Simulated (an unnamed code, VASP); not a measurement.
# YPt3: VASP beside the unnamed code, part 2 of 2

Wanted: the spread between two codes on one cell, functional and k mesh.

VASP 6.6.1 and the unnamed code.

So far: The structure; VASP: relaxation of cell and atoms, PBEsol.

### Step 3. The unnamed code: relaxation of cell and atoms, PBEsol

Level of this step: the unnamed code beside VASP: Kohn-Sham DFT, plane waves, PBEsol (unnamed code).

The unnamed code runs on its default PAW (the set named soft_2) files.

The same cell, functional, mesh and smearing now go to the unnamed code, which takes its cutoff from its data sets.

input.yaml reads:

```yaml
crystal:
  lattice:
    - [4.069, 0.0, 0.0]
    - [0.0, 4.069, 0.0]
    - [0.0, 0.0, 4.069]
  atoms:
    - { symbol: "Y", position: [0.0, 0.0, 0.0] }
    - { symbol: Pt, position: [0.0, 0.5, 0.5] }
    - { symbol: Pt, position: [0.5, 0.0, 0.5] }
    - { symbol: Pt, position: [0.5, 0.5, 0.0] }
hamiltonian:
  xc: pbesol
  pseudopotentials: { kind: paw }
kpoints:
  mp_grid: { grid: [7, 7, 7] }
scf:
  occupations: { method: fermi_dirac, width: 0.05 }
relax:
  f_tol: 0.01
  max_steps: 60
  cell: { stress_tol: 0.05 }
output:
  forces: true
  stress: true
```

Run with:

```bash
$ dft run input.yaml --threads 4 --pin off --max-ram 9216MiB --backend cpu --events-out ev --progress --plain --runs-dir out
```

Numbers of over 12 decimals in the logs are rounded to 6 here.

The program printed:

```text
Engine: dft, aarch64-unknown-linux-gnu
Pseudopotentials: kind: paw
Pseudopotential: Y, paw, valence charge 11, recommended cutoff 420 eV (normal), Y.paw
Pseudopotential: Pt, paw, valence charge 18, recommended cutoff 420 eV (normal), Pt.paw
Functional definition: PBEsol
  exchange = pbesol_x
  correlation = pbesol_c
Crystal: 4 atoms, lattice volume = 67.369 Å³
Basis set: ecut = 420 eV, 1357 PW (Γ), exchange–correlation on 60×60×60 points (8 copies of the dense FFT grid, shifted against one another)
Bands: 39, of which v1, the nominal top of the filled ones, is band 33 counted from 1 (32 counted from 0)
Symmetry: 48 space group operations
Space group: Pm-3m (ITA 221), of the structure as read, at distance tolerance 4.1e-5 Å
k-points: 20 of 343
Non-local potential: Y, projectors of the file, l = 0: 3, l = 1: 2, l = 2: 2, l = 3: 1
Non-local potential: Pt, projectors of the file, l = 0: 3, l = 1: 2, l = 2: 2, l = 3: 1
PAW form: soft (Blöchl's): semilocal exchange-correlation on the pseudo side does not see the compensation charge
PAW frozen core: Y, regenerated for the run's functional, and the local potential with it (the file was generated under x = pbe(κ = 0.804, μ = 0.219515), c = pbe(β = 0.066725))
PAW frozen core: Pt, regenerated for the run's functional, and the local potential with it (the file was generated under x = pbe(κ = 0.804, μ = 0.219515), c = pbe(β = 0.066725))
PAW one-centre angular grid: Y, 590 points (default); XC on 64 Gauss nodes
PAW one-centre angular grid: Pt, 590 points (default); XC on 64 Gauss nodes
Initial density: superposition of atomic densities (neutral atoms: chi_scale 0, normalization atom), corrected by the library's trained network
Initial wavefunctions: pseudopotential atomic-orbital guess
Functional: x = pbesol(κ = 0.804, μ = 0.123457), c = pbesol(β = 0.046)
SCF iter   1: F=—  HF=-40950.490834 eV  |F-HF|=—  |Δ(HF+E_count)|=         —  Δρ=8.41e-3  dr2=6.16e-2  ethr=1.77e-3  ⟨swp⟩=5.8  Hψ=2652  notcnv=0
preconditioner: auto → Kerker (q_TF=auto, 2.712 Å⁻¹)  [metal: Δε(μ)=0.001 eV  Ē_g=9.597 eV  σ=0.050 eV  W_gap=0.01  n_scr=26 (ndim 8)  ℏωp=28.3 eV  f_vac=0.000  D(μ)=4.37/eV (n_scr^D=32)]
SCF iter   2: F=—  HF=-40950.484453 eV  |F-HF|=—  |Δ(HF+E_count)|=   6.38e-3  Δρ=3.93e-3  dr2=1.45e-2  ethr=9.47e-5  ⟨swp⟩=1.2  Hψ=961  notcnv=0
SCF iter   3: F=—  HF=-40950.482237 eV  |F-HF|=—  |Δ(HF+E_count)|=   2.22e-3  Δρ=7.21e-4  dr2=4.67e-4  ethr=2.23e-5  ⟨swp⟩=2.2  Hψ=958  notcnv=0
SCF iter   4: F=—  HF=-40950.482149 eV  |F-HF|=—  |Δ(HF+E_count)|=   8.78e-5  Δρ=1.56e-4  dr2=4.10e-5  ethr=7.18e-7  ⟨swp⟩=2.6  Hψ=1041  notcnv=0
SCF iter   5: F=—  HF=-40950.482144 eV  |F-HF|=—  |Δ(HF+E_count)|=   5.04e-6  Δρ=4.18e-5  dr2=1.34e-6  ethr=6.31e-8  ⟨swp⟩=2.0  Hψ=1016  notcnv=0
SCF iter   6: F=-40950.482143 eV  HF=-40950.482143 eV  |F-HF|=3.70e-8  |Δ(HF+E_count)|=   4.69e-7  Δρ=9.65e-6  dr2=6.46e-8  ethr=1.54e-10  ⟨swp⟩=4.3  Hψ=2573  notcnv=0
SCF 1 converged in 6 iterations: F = -40950.482143 eV  dr2 = 6.46e-8
  greatest PAW one-centre occupation: 1.000 electrons in one spin orbital (limit 2), on the Pt atom at site 3 (counted from 0), in its partial waves of l = 0
relax step   1: F+E_penalty+E_count = -40950.48214335 eV  Δ(F+E_penalty+E_count) = +0.000e0 eV  max|allowed force component| = 7.783e-29 eV/Å  Δτ_max = 0.0000 Å  P = -0.897 GPa  Ω = 67.369 Å³  (6 SCF iters, dr2 threshold 1.00e-7 eV, accepted)
[...]
relax step   2: F+E_penalty+E_count = -40950.47789902 eV  Δ(F+E_penalty+E_count) = +4.244e-3 eV  max|allowed force component| = 3.898e-29 eV/Å  Δτ_max = 0.0000 Å  P = +2.294 GPa  Ω = 66.294 Å³  energy of the carried Pulay correction = +2.749e-4 eV  (6 SCF iters, dr2 threshold 4.00e-7 eV, rejected (line search))
[...]
relax step   3: F+E_penalty+E_count = -40950.48310055 eV  Δ(F+E_penalty+E_count) = -9.572e-4 eV  max|allowed force component| = 1.440e-29 eV/Å  Δτ_max = 0.0000 Å  P = -0.021 GPa  Ω = 67.064 Å³  energy of the carried Pulay correction = +7.769e-5 eV  (8 SCF iters, accepted)
[...]
relax step   4: F+E_penalty+E_count = -40950.48300238 eV  Δ(F+E_penalty+E_count) = +9.818e-5 eV  max|allowed force component| = 3.793e-29 eV/Å  Δτ_max = 0.0000 Å  P = -0.019 GPa  Ω = 67.064 Å³  stress off target by 1.90e-2 GPa  SCF on the basis re-selected at this cell (its energy is not comparable with the rows above)  (8 SCF iters)
basis re-selected at this cell: Δ(F+E_penalty+E_count) = +9.818e-5 eV, ΔP = +0.002 GPa vs the last step (what re-selecting the basis moved, of the pressure what is left beyond the Pulay correction that the steps carried, after the strain that the cell walked since its last selection, with what the two solves' SCF thresholds leave and, on support functions, any second-order correction that the steps lacked; it is no m [...]
SCF converged after 8 iterations
Free energy (F): -40950.483002 eV
Harris-Foulkes:  -40950.483002 eV  (|F-HF|=0.00e0)
Internal energy: -40950.449101 eV  (E = F + TS)
E sigma→0 (E₀):  -40950.466052 eV
Entropy (-TS):   -0.033901 eV (-8.475 meV/atom)
Fermi energy:    19.887948 eV
--- Per-component energies (eV) ---
  E_band       = -548.140375
  E_kinetic    = 2226.953013
  E_local      = -5464.426319  (includes V_loc(G=0)·N_el)
  E_nonlocal   = 659.828721
  E_hartree    = 2035.271576
  E_xc         = -956.999927
  E_vxc        = -1111.022390  (∫ρ·V_xc dr)
  E_paw        = -30723.299391  (= ΣΔE_a)
  E_vpaw       = -930.017169  (= ΣTr[D̂ρ^β])
  E_aug_tail   = 0.000618  (compensation charges beyond the density's cutoff)
  E_ewald      = -8728.787106
  E_core_change = 1.009716  (= ΣΔE_core)
  E_smearing   = -0.033901  (= −TS)
  E_closure    = -0.000000  (closes the sum)
  Σ components = -40950.483002   (vs F -40950.483002, Δ=0.00e0)
--- Forces (eV/Å), atoms counted from 1 ---
  atom   1  Y      0.00000000    -0.00000000    -0.00000000
  atom   2  Pt     0.00000000     0.00000000    -0.00000000
  atom   3  Pt    -0.00000000    -0.00000000     0.00000000
  atom   4  Pt     0.00000000     0.00000000     0.00000000
  max |Σ_I F_I| component: 3.58e-29 eV/Å
--- Stress (GPa, compression-positive) ---
       -0.019048       0.000000      -0.000000
        0.000000      -0.019048      -0.000000
       -0.000000      -0.000000      -0.019048
  P = ⅓ Tr σ = -0.0190 GPa (-0.190 kbar)
--- Relaxed structure (3 steps of the walk, 2 accepted, 1 SCFs on fresh bases) ---
  F+E_penalty+E_count = -40950.48300238 eV   max|allowed force component| = 3.793e-29 eV/Å   (the final SCF, on the basis selected at the relaxed cell)
  cell:  # Å, volume = 67.0637 Å³
    - [4.062834, 0, 0]
    - [0, 4.062834, 0.0]
    - [0, 0.0, 4.062834]
  atoms:
    - { symbol: Y, position: [0, 0, 0] }
    - { symbol: Pt, position: [0, 0.5, 0.5] }
    - { symbol: Pt, position: [0.5, 0, 0.5] }
    - { symbol: Pt, position: [0.5, 0.5, 0] }
```

It took 3 s on 4 threads of Arm Neoverse V2, shared host; peak memory 0.39 GiB; 9.1 s of CPU time.

### Step 4. Side by side

Known differences besides the potentials themselves: both relaxations stop at a tolerance, which leaves soft axes loose, and VASP keeps its plane-wave basis; the data sets hold 65 valence electrons in the unnamed code (default PAW (the set named soft_2) files) and 41 in VASP; the cutoff is 420 eV in the unnamed code and 520 eV in VASP; the unnamed code makes its cores anew for this functional, VASP keeps those of its PBE data sets; VASP leaves aspherical gradient terms in its spheres out (LASPH is not set), the unnamed code keeps them; the unnamed code adds a Pulay correction to the stress that steers its cell, VASP none. Total energies have different zeros and are not compared.

Both answers:

| quantity | unnamed code | VASP | difference |
| --- | --- | --- | --- |
| volume (Å³) | 67.06 | 66.96 | +0.15 % |
| edge a after relaxation, in the typed setting (Å) | 4.063 | 4.061 | +0.05 % |

The walks stopped with -0.02 GPa left in the unnamed code and 0.00 GPa in VASP; each walk ends within a tolerance, so the volume difference is uncertain by about these residues over the bulk modulus, most in soft cells.

### Step 5. Summary of results

```
difference in volume (relaxation of cell and atoms, PBEsol) : 0.15 %
```

The difference in volume is 0.15 % (relaxation of cell and atoms, PBEsol), within the 1.2 % picked in this series as the mark of a large difference, as far as the stopping tolerances let one tell. How closely two codes agree says nothing of how well the functional describes the real material.

[Lines on the potential files, build, host, timing and source positions are cut from VASP's logs without a mark.]

[Logs are printed without paths, hosts, clocks, repeated set-up lines and the standing remarks that a program may print on its own settings, such as how far it seeks lower states.]

[Hosts, paths, dates, database ids (printed as entryN), source tags and the programs' standing remarks are cut or masked in the printed files.]
